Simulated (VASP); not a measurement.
# ThAs2 (P4/nmm) in VASP: single point with r2SCAN

Aim: the single point of ThAs2 with r2SCAN.

Everything below comes from runs of VASP 6.6.1. Logs are shortened: lines on timing, memory, paths and dates and some standing lists are left out, and cuts for length are marked.

## Step 1: The crystal as given

Symmetry: P4/nmm, No. 129, tetragonal system. Conventional cell: a = 4.094 Å, b = 4.094 Å, c = 8.591 Å, α = 90.00°, β = 90.00°, γ = 90.00°. As (site symmetry -4m2) has 4 As at 2.89 Å and 4 Th at 3.16 Å as nearest neighbours. As (site symmetry 4mm) is surrounded by 5 Th at 2.98 to 3.09 Å. Th (site symmetry 4mm) has 9 As at 2.98 to 3.16 Å as nearest neighbours.

## Step 2: Single point, r2SCAN

File POSCAR:

```
ThAs2
1.0
    4.0935024100      0.0000000000      0.0000000000
    0.0000000000      4.0935024100      0.0000000000
    0.0000000000      0.0000000000      8.5907447800
As Th
4 2
Direct
    0.0000000000      0.0000000000      0.0000000000
    0.5000000000      0.5000000000      0.0000000000
    0.5000000000      0.0000000000      0.6400000000
    0.0000000000      0.5000000000      0.3600000000
    0.5000000000      0.0000000000      0.2800000000
    0.0000000000      0.5000000000      0.7200000000
```

File INCAR.step1:

```
ALGO = Normal
EDIFF = 1E-4
ENCUT = 520
GGA = PE
ISMEAR = -1
LASPH = True
LCHARG = False
LREAL = False
LWAVE = True
NBANDS = 31
NELM = 100
PREC = Accurate
SIGMA = 0.0124
```

File INCAR.step2:

```
ALGO = Normal
EDIFF = 1E-6
ENCUT = 520
ISIF = 2
ISMEAR = -1
ISTART = 1
LASPH = True
LCHARG = False
LMIXTAU = True
LREAL = False
LWAVE = False
METAGGA = R2SCAN
NBANDS = 31
NELM = 100
PREC = Accurate
SIGMA = 0.0124
```

File KPOINTS:

```
k-points
0
Gamma
  8 8 4
```

Potentials or basis: VASP PAW PBE potentials, release 64 (As, Th).

Launch:

```sh
$ cat potpaw_PBE.64/As/POTCAR potpaw_PBE.64/Th/POTCAR > POTCAR
$ cp INCAR.step1 INCAR
$ mpirun -np 1 vasp_std > vasp.out
$ cp INCAR.step2 INCAR
$ mpirun -np 1 vasp_std > vasp.out
```

OUTCAR:

```text
EDIFF = 1E-6
   ENCUT = 520
   ISIF = 2
   ISMEAR = -1
   ISTART = 1
   LASPH = True
   LREAL = False
   METAGGA = R2SCAN
   NELM = 100
   PREC = Accurate

 ion  position               nearest neighbor table
   1  0.000  0.000  0.000-   2 2.89   2 2.89   2 2.89   2 2.89   6 3.16   6 3.16   5 3.16   5 3.16

   2  0.500  0.500  0.000-   1 2.89   1 2.89   1 2.89   1 2.89   5 3.16   6 3.16   6 3.16   5 3.16

   3  0.500  0.000  0.640-   6 2.98   6 2.98   6 2.98   6 2.98   5 3.09
   4  0.000  0.500  0.360-   5 2.98   5 2.98   5 2.98   5 2.98   6 3.09
   5  0.500  0.000  0.280-   4 2.98   4 2.98   4 2.98   4 2.98   3 3.09   1 3.16   1 3.16   2 3.16
                             2 3.16
   6  0.000  0.500  0.720-   3 2.98   3 2.98   3 2.98   3 2.98   4 3.09   1 3.16   2 3.16   2 3.16
                             1 3.16

  LATTYP: Found a simple tetragonal cell.
 ALAT       =     4.0935024100
 C/A-ratio  =     2.0986294668

  Lattice vectors:

 A1 = (   4.0935024100,   0.0000000000,   0.0000000000)
 A2 = (   0.0000000000,   4.0935024100,   0.0000000000)
 A3 = (   0.0000000000,   0.0000000000,   8.5907447800)

Analysis of symmetry for initial positions (statically):
=====================================================================
 Subroutine PRICEL returns:
 Original cell was already a primitive cell.

 Routine SETGRP: Setting up the symmetry group for a
 simple tetragonal supercell.

 Subroutine GETGRP returns: Found 16 space group operations
 (whereof  8 operations were pure point group operations)
 out of a pool of 16 trial point group operations.

The static configuration has the point symmetry D_2d.
 The point group associated with its full space group is D_4h.

Analysis of symmetry for dynamics (positions and initial velocities):
=====================================================================
 Subroutine PRICEL returns:
 Original cell was already a primitive cell.

 Routine SETGRP: Setting up the symmetry group for a
 simple tetragonal supercell.

 Subroutine GETGRP returns: Found 16 space group operations
 (whereof  8 operations were pure point group operations)
 out of a pool of 16 trial point group operations.

The dynamic configuration has the point symmetry D_2d.
 The point group associated with its full space group is D_4h.

 Subroutine INISYM returns: Found 16 space group operations
 (whereof  8 operations are pure point group operations),
 and found     1 'primitive' translations

----------------------------------------------------------------------------------------

                                     Primitive cell

  volume of cell :     143.9531

  direct lattice vectors                    reciprocal lattice vectors
     4.093502410  0.000000000  0.000000000     0.244289584  0.000000000  0.000000000
     0.000000000  4.093502410  0.000000000     0.000000000  0.244289584  0.000000000
     0.000000000  0.000000000  8.590744780     0.000000000  0.000000000  0.116404343

  length of vectors
     4.093502410  4.093502410  8.590744780     0.244289584  0.244289584  0.116404343

  position of ions in fractional coordinates (direct lattice)
     0.000000000  0.000000000  0.000000000
     0.500000000  0.500000000  0.000000000
     0.500000000  0.000000000  0.640000000
     0.000000000  0.500000000  0.360000000
     0.500000000  0.000000000  0.280000000
     0.000000000  0.500000000  0.720000000

  ion indices of the primitive-cell ions
   primitive index   ion index
                 1           1
                 2           2
                 3           3
                 4           4
                 5           5
                 6           6

----------------------------------------------------------------------------------------

 KPOINTS: k-points

Automatic generation of k-mesh.
 Grid dimensions read from file:
 generate k-points for:    8    8    4

 Generating k-lattice:

  Cartesian coordinates                     Fractional coordinates (reciprocal lattice)
     0.030536198  0.000000000  0.000000000     0.125000000  0.000000000  0.000000000
     0.000000000  0.030536198  0.000000000     0.000000000  0.125000000  0.000000000
     0.000000000  0.000000000  0.029101086     0.000000000  0.000000000  0.250000000

  Length of vectors
     0.030536198  0.030536198  0.029101086

  Shift w.r.t. Gamma in fractional coordinates (k-lattice)
     0.000000000  0.000000000  0.000000000

 Subroutine IBZKPT returns following result:
 ===========================================

 Found     45 irreducible k-points:

 Following reciprocal coordinates:
            Coordinates               Weight
  0.000000  0.000000  0.000000      1.000000
  0.125000  0.000000  0.000000      4.000000
  0.250000  0.000000  0.000000      4.000000
  0.375000  0.000000  0.000000      4.000000
  0.500000  0.000000  0.000000      2.000000
  0.125000  0.125000  0.000000      4.000000
[... 16 lines left out ...]
  0.375000  0.125000  0.250000     16.000000
  0.500000  0.125000  0.250000      8.000000
 [... further k-points ...]
   k-points           NKPTS =     45   k-points in BZ     NKDIM =     45   number of bands    NBANDS=     31
   number of dos      NEDOS =    301   number of ions     NIONS =      6
   total plane-waves  NPLWV =  57600
   dimension x,y,z NGX =    30 NGY =   30 NGZ =   64
   dimension x,y,z NGXF=    60 NGYF=   60 NGZF=  128
   ions per type =               4   2
   NGX,Y,Z   is equivalent  to a cutoff of  12.18, 12.18, 12.39 a.u.
   NGXF,Y,Z  is equivalent  to a cutoff of  24.37, 24.37, 24.77 a.u.
 SYSTEM =  unknown system
   PREC   = accura    normal or accurate (medium, high low for compatibility)
   ISTART =      1    job   : 0-new  1-cont  2-samecut
   ICHARG =      0    charge: 1-file 2-atom 10-const
   ISPIN  =      1    spin polarized calculation?
   LNONCOLLINEAR =      F non collinear calculations
   LSORBIT =      F    spin-orbit coupling
   LASPH  =      T    aspherical Exc in radial PAW
   ENCUT  =  520.0 eV  38.22 Ry    6.18 a.u.   7.61  7.61 15.97*2*pi/ulx,y,z
   NELM   =    100;   NELMIN=  2; NELMDL=  0     # of ELM steps
   EDIFF  = 0.1E-05   stopping-criterion for ELM
   LREAL  =      F    real-space projection
   EDIFFG = 0.1E-04   stopping-criterion for IOM
   NSW    =      0    number of steps for IOM
   IBRION =     -1    ionic relax: 0-MD 1-quasi-New 2-CG
   NFREE  =      0    steps in history (QN), initial steepest desc. (CG)
   ISIF   =      2    stress and relaxation
   ISYM   =      2    0-nonsym 1-usesym 2-fastsym
   POTIM  = 0.5000    time-step for ionic-motion
   TEBEG  =    0.0;   TEEND  =   0.0 temperature during run
   PSTRESS=    0.0 pullay stress
   NELECT =      44.0000    total number of electrons
   NUPDOWN=      -1.0000    fix difference up-down
   EMIN   =  10.00;   EMAX   =-10.00  energy-range for DOS
   EFERMI =   0.00;   METHOD = LEGACY
   ISMEAR =    -1;   SIGMA  =   0.01  broadening in eV -4-tet -1-fermi 0-gaus
   EFERMI_NEDOS =   21; number of points for ismear=-14 and -15
   IALGO  =     38    algorithm
   IMIX   =      4    mixing-type and parameters
     AMIX     =   0.40;   BMIX     =  1.00
     AMIX_MAG =   1.60;   BMIX_MAG =  1.00
  volume/ion in A,a.u.               =      23.99       161.91
  Fermi-wavevector in a.u.,A,eV,Ry     =   1.102771  2.083935 16.546104  1.216104
  Thomas-Fermi vector in A             =   2.239219
   LORBIT       =      0    0 simple, 1 ext, 2 COOP (PROOUT), +10 PAW based schemes
   METAGGA = R2SCAN    functional components
   LHFCALC =     F    Hartree Fock is set to
   AEXX    =    0.0000 exact exchange contribution
   IVDW    =     0    specifies the selected vdW correction
   LEPSILON=     F    determine dielectric tensor
   LRPA    =     F    only Hartree local field effects (RPA)
 non-spin polarized calculation
  energy-cutoff  :      520.00
  volume of cell :      143.95
 maximum number of plane-waves:      3898
   NGX = 15   NGY = 15   NGZ = 31

 number of electron      44.0000005 magnetization

 Free energy of the ion-electron system (eV)
  ---------------------------------------------------
  ext. energy  EPLUGINS =         0.00000000
  ---------------------------------------------------
  free energy    TOTEN  =      -213.00819020 eV

  energy without entropy =     -213.00685720  energy(sigma->0) =     -213.00752370

 E-fermi :   5.9764     XC(G=0): -11.1046

 val. band max:        5.9686093549   @ k =   0.3750   0.1250   0.0000
 cond. band min:       6.0158277646   @ k =   0.3750   0.1250   0.5000
 fundamental gap:      0.0472184097
 Fermi energy:         5.9763693046

 k-point     1 :       0.0000    0.0000    0.0000
  band No.  band energies     occupation
      1     -34.2197      2.00000
      2     -34.2140      2.00000
      3     -12.1545      2.00000
      4     -11.7518      2.00000
      5     -11.6098      2.00000
      6     -11.6098      2.00000
[... 23 lines left out ...]
     30       8.7799      0.00000
     31       8.8530      0.00000

 k-point     2 :       0.1250    0.0000    0.0000
  band No.  band energies     occupation
      1     -34.2169      2.00000
      2     -34.2117      2.00000
      3     -12.1240      2.00000
      4     -11.7583      2.00000
      5     -11.7059      2.00000
      6     -11.6790      2.00000
[... 23 lines left out ...]
     30       8.9857      0.00000
     31       9.0278      0.00000

 k-point     3 :       0.2500    0.0000    0.0000
  band No.  band energies     occupation
      1     -34.2103      2.00000
      2     -34.2062      2.00000
      3     -12.0521      2.00000
      4     -11.9569      2.00000
      5     -11.9200      2.00000
      6     -11.7457      2.00000
[... 703 lines left out ...]
     30       9.0960      0.00000
     31       9.2920      0.00000

 k-point    24 :       0.5000    0.1250    0.2500
  band No.  band energies     occupation
      1     -34.1972      2.00000
      2     -34.1972      2.00000
      3     -12.2393      2.00000
      4     -12.2393      2.00000
      5     -11.8020      2.00000
      6     -11.8020      2.00000
[... 23 lines left out ...]
     30       9.0364      0.00000
     31       9.3641      0.00000

 [... further k-points ...]

------------------------ aborting loop because EDIFF is reached ----------------------------------------

  FORCE on cell =-STRESS in cart. coord.  units (eV):
  Direction    XX          YY          ZZ          XY          YZ          ZX
  --------------------------------------------------------------------------------------
  -------------------------------------------------------------------------------------
  Total        1.4445130      1.4445130     -0.0369922      0.0000000      0.0000000      0.0000000
  in kB       16.0772260     16.0772260     -0.4117175      0.0000000      0.0000000      0.0000000
  external PRESSURE =      10.5809115 kB  Pullay stress =       0.0000000 kB

 VOLUME and BASIS-vectors are now :
 -----------------------------------------------------------------------------
  energy-cutoff  :      520.00
  volume of cell :      143.95
      direct lattice vectors                 reciprocal lattice vectors
     4.093502410  0.000000000  0.000000000     0.244289584  0.000000000  0.000000000
     0.000000000  4.093502410  0.000000000     0.000000000  0.244289584  0.000000000
     0.000000000  0.000000000  8.590744780     0.000000000  0.000000000  0.116404343

 POSITION                                       TOTAL-FORCE (eV/Angst)
 -----------------------------------------------------------------------------------
      0.00000      0.00000      0.00000        -0.000000      0.000000      0.000000
      2.04675      2.04675      0.00000        -0.000000     -0.000000      0.000000
      2.04675      0.00000      5.49808         0.000000      0.000000     -0.217200
      0.00000      2.04675      3.09267        -0.000000      0.000000      0.217200
      2.04675      0.00000      2.40541        -0.000000      0.000000      0.012162
      0.00000      2.04675      6.18534        -0.000000     -0.000000     -0.012162
 -----------------------------------------------------------------------------------
    total drift:                                0.000000      0.000000     -0.000000

  FREE ENERGIE OF THE ION-ELECTRON SYSTEM (eV)
  ---------------------------------------------------
  free  energy   TOTEN  =      -213.0081902030 eV

  energy  without entropy=     -213.0068571993  energy(sigma->0) =     -213.00752370
```

It took 23 min on 1 thread of AMD EPYC, shared host; peak memory 0.35 GiB.

Results:

```yaml
Free_energy: -213.0082 eV
Pressure: 1.1 GPa
Largest_force: 0.217 eV/Å
Band_gap_on_the_k_mesh: none (metal or under the smearing width)
```

Forces on the atoms (eV/Å):
```
As   0.000  0.000  0.000
As   0.000  0.000  0.000
As   0.000  0.000 -0.217
As   0.000  0.000  0.217
Th   0.000  0.000  0.012
Th   0.000  0.000 -0.012
```

Stress tensor (GPa, compression positive):
```
 1.61  0.00  0.00
 0.00  1.61  0.00
 0.00  0.00 -0.04
```

Levels at points of the mesh, in eV from the Fermi level:
```tsv
k point	band 19	band 20	band 21	band 22	band 23	band 24	band 25	band 26
(0.00, 0.00, 0.00)	-1.10	-0.19	-0.19	0.05	0.96	2.05	2.44	2.44
(0.50, 0.00, 0.00)	-1.19	-1.19	-0.72	-0.72	-0.49	-0.49	2.55	2.55
(0.50, 0.50, 0.00)	-1.75	-1.75	-0.31	-0.31	2.38	2.38	3.11	3.11
(0.00, 0.00, 0.50)	-1.21	-0.64	-0.10	-0.10	0.67	1.31	2.49	2.49
(0.50, 0.00, 0.50)	-1.23	-1.23	-1.01	-1.01	0.19	0.19	2.52	2.52
(0.50, 0.50, 0.50)	-0.94	-0.94	-0.32	-0.32	2.53	2.53	2.72	2.72
```

Caveat: the PAW data sets were made with another functional, which shifts forces and pressure a little; spin-orbit coupling is left out, which moves the levels of the heavy elements.
